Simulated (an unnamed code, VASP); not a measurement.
# Cross-check of MoS2 between VASP and the unnamed code

Aim: how closely do two programs agree when they are given the same cell, functional and k mesh?

Main program and level: unnamed code; plane waves, with VASP 6.6.1 beside it; band structure at LDA.

The database entry behind the starting cell differs from later determinations by our own check (about 0.3 % long), so it need not match the best structure at ambient conditions.

## (1) Starting point

Symmetry: P6_3/mmc, No. 194, hexagonal system. Conventional cell: a = 3.169 Å, b = 3.169 Å, c = 12.324 Å, α = 90.00°, β = 90.00°, γ = 120.00°. Nearest to Mo lie 6 S at 2.39 Å. Nearest to S lie 3 Mo at 2.39 Å. Farther neighbours and most contacts between anions are not listed.

Coordinates:

```
Mo S
1.0
     3.16900    0.00000    0.00000
    -1.58450    2.74443    0.00000
     0.00000    0.00000   12.32400
Mo S
2 4
Direct
  0.33333 0.66667 0.25000
  0.66667 0.33333 0.75000
  0.33333 0.66667 0.62478
  0.66667 0.33333 0.12478
  0.33333 0.66667 0.87522
  0.66667 0.33333 0.37522
```

## (2) VASP: band structure, LDA

Levels along a path test the potential and the projectors away from the mesh points.

Lines of VASP's logs that name or quote its potential files are left out.

INCAR

```
SYSTEM = MoS2
PREC = Accurate
ENCUT = 370
EDIFF = 1E-08
NELM = 100
ISMEAR = 0
SIGMA = 0.01
LREAL = .FALSE.
ALGO = Normal
GGA = CA
NBANDS = 32
LASPH = .TRUE.
LORBIT = 11
LWAVE = .TRUE.
LCHARG = .FALSE.
```

POSCAR

```
MoS2
1.0
    3.1690000000      0.0000000000      0.0000000000
   -1.5845000000      2.7444345046      0.0000000000
    0.0000000000      0.0000000000     12.3240000000
Mo S
2 4
Direct
    0.3333333333      0.6666666667      0.2500000000
    0.6666666667      0.3333333333      0.7500000000
    0.3333333333      0.6666666667      0.6247813319
    0.6666666667      0.3333333333      0.1247813319
    0.3333333333      0.6666666667      0.8752186681
    0.6666666667      0.3333333333      0.3752186681
```

KPOINTS

```
Automatic mesh
0
Gamma
3 3 1
0 0 0
```

KPOINTS_OPT

```
Line mode
12
Line-mode
Reciprocal
  0.00000000   0.00000000   0.00000000 GAMMA
  0.50000000   0.00000000   0.00000000 M

  0.50000000   0.00000000   0.00000000 M
  0.33333333   0.33333333   0.00000000 K

  0.33333333   0.33333333   0.00000000 K
  0.00000000   0.00000000   0.00000000 GAMMA

  0.00000000   0.00000000   0.00000000 GAMMA
  0.00000000   0.00000000   0.50000000 A

  0.00000000   0.00000000   0.50000000 A
  0.50000000   0.00000000   0.50000000 L

  0.50000000   0.00000000   0.50000000 L
  0.33333333   0.33333333   0.50000000 H

  0.33333333   0.33333333   0.50000000 H
  0.00000000   0.00000000   0.50000000 A

  0.50000000   0.00000000   0.50000000 L
  0.50000000   0.00000000   0.00000000 M

  0.33333333   0.33333333   0.00000000 K
  0.33333333   0.33333333   0.50000000 H
```

The projector-augmented-wave data sets are Mo_sv_GW and S_GW (LDA family, release 64).

Launch:

```console
$ mpirun -np 4 vasp_std
```

Numbers of over 12 decimals in the logs are rounded to 6 here.

The program printed:

```text
[banner, memory and clock lines left out]
running    4 mpi-ranks, on    1 nodes
 distrk:  each k-point on    4 cores,    1 groups
 distr:  one band on    1 cores,    4 groups

 POSCAR found type information on POSCAR MoS
 POSCAR found :  2 types and       6 ions
 LDA part: xc-table for (Slater(with rela. corr.)+CA(PZ))
 , standard interpolation
 POSCAR, INCAR and KPOINTS ok, starting setup
 FFT: planning ... GRIDC
 FFT: planning ... GRID_SOFT
 FFT: planning ... GRID
 WAVECAR not read
 entering main loop
       N       E                     dE             d eps       ncg     rms          rms(c)
DAV:   1     0.360694574291E+03    0.36069E+03   -0.24676E+04   224   0.123E+03
DAV:   2    -0.242624264336E+02   -0.38496E+03   -0.37621E+03   288   0.499E+02
DAV:   3    -0.558798739043E+02   -0.31617E+02   -0.31446E+02   296   0.125E+02
DAV:   4    -0.571165406566E+02   -0.12367E+01   -0.12351E+01   304   0.280E+01
DAV:   5    -0.571994383275E+02   -0.82898E-01   -0.82877E-01   336   0.606E+00    0.146E+01
DAV:   6    -0.522123830797E+02    0.49871E+01   -0.49347E+01   320   0.465E+01    0.748E+00
DAV:   7    -0.506062641040E+02    0.16061E+01   -0.10442E+01   328   0.233E+01    0.417E+00
DAV:   8    -0.505129843948E+02    0.93280E-01   -0.73197E-01   280   0.549E+00    0.108E+00
DAV:   9    -0.505136088587E+02   -0.62446E-03   -0.88489E-02   328   0.159E+00    0.449E-01
DAV:  10    -0.505110303279E+02    0.25785E-02   -0.15392E-02   336   0.110E+00    0.168E-01
DAV:  11    -0.505109843788E+02    0.45949E-04   -0.20850E-03   328   0.378E-01    0.665E-02
DAV:  12    -0.505108772901E+02    0.10709E-03   -0.40907E-04   328   0.141E-01    0.985E-03
DAV:  13    -0.505108811883E+02   -0.38982E-05   -0.43984E-05   296   0.317E-02    0.709E-03
DAV:  14    -0.505108808438E+02    0.34450E-06   -0.30153E-06   312   0.131E-02    0.173E-03
DAV:  15    -0.505108808152E+02    0.28622E-07   -0.30445E-07   264   0.440E-03    0.868E-04
DAV:  16    -0.505108808098E+02    0.53988E-08   -0.35943E-08   216   0.117E-03
   1 F= -.50510881E+02 E0= -.50510881E+02  d E =-.183038E-54
 Start KPOINTS_OPT (optional k-point list driver)
k-point batch [1-3\108]
       N       E                     dE             ncg
DAV:   1     0.162761309838E+02   -0.13559E+03      216
DAV:   2    -0.133687978952E+04   -0.13532E+04      288
DAV:   3    -0.145089209280E+04   -0.11401E+03      304
DAV:   4    -0.145655078757E+04   -0.56587E+01      304
DAV:   5    -0.145694562473E+04   -0.39484E+00      320
DAV:   6    -0.145697938744E+04   -0.33763E-01      312
DAV:   7    -0.145698428883E+04   -0.49014E-02      328
DAV:   8    -0.145698489157E+04   -0.60273E-03      312
DAV:   9    -0.145698499527E+04   -0.10370E-03      320
DAV:  10    -0.145698501000E+04   -0.14734E-04      304
DAV:  11    -0.145698501213E+04   -0.21306E-05      248
DAV:  12    -0.145698501243E+04   -0.29538E-06      184
DAV:  13    -0.145698501248E+04   -0.52518E-07      160
DAV:  14    -0.145698501249E+04   -0.81889E-08      160
[...]
k-point batch [106-108\108]
       N       E                     dE             ncg
DAV:   1    -0.335012388085E+03   -0.59625E+04      224
DAV:   2    -0.141576528063E+04   -0.10808E+04      288
DAV:   3    -0.150666112376E+04   -0.90896E+02      272
DAV:   4    -0.151177112196E+04   -0.51100E+01      320
DAV:   5    -0.151197239192E+04   -0.20127E+00      312
DAV:   6    -0.151198718735E+04   -0.14795E-01      336
DAV:   7    -0.151198825936E+04   -0.10720E-02      288
DAV:   8    -0.151198833400E+04   -0.74644E-04      336
DAV:   9    -0.151198833886E+04   -0.48647E-05      312
DAV:  10    -0.151198833920E+04   -0.33271E-06      280
DAV:  11    -0.151198833922E+04   -0.23780E-07      192
DAV:  12    -0.151198833922E+04   -0.12258E-08      168
 writing wavefunctions
```

From OUTCAR (step 2):

```text
ion  position               nearest neighbor table
   1  0.333  0.667  0.250-   4 2.39   6 2.39   4 2.39   6 2.39   4 2.39   6 2.39
   2  0.667  0.333  0.750-   3 2.39   5 2.39   3 2.39   5 2.39   3 2.39   5 2.39
   3  0.333  0.667  0.625-   2 2.39   2 2.39   2 2.39
   4  0.667  0.333  0.125-   1 2.39   1 2.39   1 2.39
   5  0.333  0.667  0.875-   2 2.39   2 2.39   2 2.39
   6  0.667  0.333  0.375-   1 2.39   1 2.39   1 2.39

  LATTYP: Found a hexagonal cell.
 ALAT       =     3.1690000000
 C/A-ratio  =     3.8889239508

 Subroutine GETGRP returns: Found 24 space group operations
 (whereof 12 operations were pure point group operations)

The static configuration has the point symmetry D_3d.
 The point group associated with its full space group is D_6h.

 Found      3 irreducible k-points:

   k-points           NKPTS =      3   k-points in BZ     NKDIM =      3   number of bands    NBANDS=     32

   dimension x,y,z NGX =    20 NGY =   20 NGZ =   80
   dimension x,y,z NGXF=    40 NGYF=   40 NGZF=  160

   ENCUT  =  370.0 eV  27.19 Ry    5.21 a.u.   4.97  4.97 19.33*2*pi/ulx,y,z

   NELECT =      52.0000    total number of electrons

 k-points in reciprocal lattice and weights: Automatic mesh
   0.00000000  0.00000000  0.00000000       0.111
   0.33333333 -0.00000000  0.00000000       0.667
   0.33333333  0.33333333  0.00000000       0.222

 average (electrostatic) potential at core
       1 -98.5214       2 -98.5214       3 -87.9934       4 -87.9934       5 -87.9934
       6 -87.9934

 E-fermi :   7.4341

 k-point     1 :       0.0000    0.0000    0.0000
  band No.  band energies     occupation
    ...
     22       5.0384      2.00000
     23       5.0384      2.00000
     24       6.0877      2.00000
     25       6.1404      2.00000
     26       7.3252      2.00000
     27       9.3610      0.00000
     28       9.3696      0.00000
     29       9.3801      0.00000
     30       9.3857      0.00000
     31       9.6136      0.00000
    ...

 k-point     2 :       0.3333   -0.0000    0.0000
  band No.  band energies     occupation
    ...
     22       5.1171      2.00000
     23       5.2271      2.00000
     24       5.2618      2.00000
     25       5.4669      2.00000
     26       5.7232      2.00000
     27       8.6816      0.00000
     28       8.8124      0.00000
     29       8.9633      0.00000
     30       9.4172      0.00000
     31       9.7207      0.00000
    ...

 k-point     3 :       0.3333    0.3333    0.0000
  band No.  band energies     occupation
    ...
     22       3.4546      2.00000
     23       4.5984      2.00000
     24       4.5984      2.00000
     25       6.5152      2.00000
     26       6.6749      2.00000
     27       8.2604      0.00000
     28       8.2604      0.00000
     29       9.1144      0.00000
     30      10.1871      0.00000
     31      10.2070      0.00000
    ...

  Total       -2.8246462     -2.8246462     -1.2652200      0.0000000      0.0000000      0.0000000
  in kB      -42.2228791    -42.2228791    -18.9125393      0.0000000      0.0000000      0.0000000
  external PRESSURE =     -34.4527658 kB  Pullay stress =       0.0000000 kB

  energy-cutoff  :      370.00
  volume of cell :      107.18
      direct lattice vectors                 reciprocal lattice vectors
     3.169000000  0.000000000  0.000000000     0.315556958  0.182186895  0.000000000
    -1.584500000  2.744434505  0.000000000     0.000000000  0.364373789  0.000000000
     0.000000000  0.000000000 12.324000000     0.000000000  0.000000000  0.081142486

 POSITION                                       TOTAL-FORCE (eV/Angst)
 -----------------------------------------------------------------------------------
     -0.00000      1.82962      3.08100        -0.000000     -0.000000      0.000000
      1.58450      0.91481      9.24300         0.000000      0.000000      0.000000
     -0.00000      1.82962      7.69981        -0.000000      0.000000      0.254266
      1.58450      0.91481      1.53781         0.000000     -0.000000      0.254266
     -0.00000      1.82962     10.78619        -0.000000      0.000000     -0.254266
      1.58450      0.91481      4.62419         0.000000     -0.000000     -0.254266
 -----------------------------------------------------------------------------------
    total drift:                               -0.000000      0.000000     -0.000000

  FREE ENERGIE OF THE ION-ELECTRON SYSTEM (eV)
  ---------------------------------------------------
  free  energy   TOTEN  =       -50.5108808098 eV

  energy  without entropy=      -50.5108808098  energy(sigma->0) =      -50.51088081

 total charge
# of ion       s       p       d       f       tot
--------------------------------------------------
    1        2.104   6.047   3.088   0.030  11.269
    2        2.104   6.047   3.088   0.030  11.269
    3        1.351   2.293   0.072   0.000   3.716
    4        1.351   2.293   0.072   0.000   3.716
    5        1.351   2.293   0.072   0.000   3.716
    6        1.351   2.293   0.072   0.000   3.716
--------------------------------------------------
tot          9.612  21.265   6.465   0.060  37.402
```

This run has no spin polarisation, so a moment on Mo, if there is one, isn't seen.

(Continued in part 2 of 2.)

[Lines on the potential files, build, host, timing and source positions are cut from VASP's logs without a mark.]

[Logs are printed without paths, hosts, clocks, repeated set-up lines and the standing remarks that a program may print on its own settings, such as how far it seeks lower states.]

[Hosts, paths, dates, database ids (printed as entryN), source tags and the programs' standing remarks are cut or masked in the printed files.]
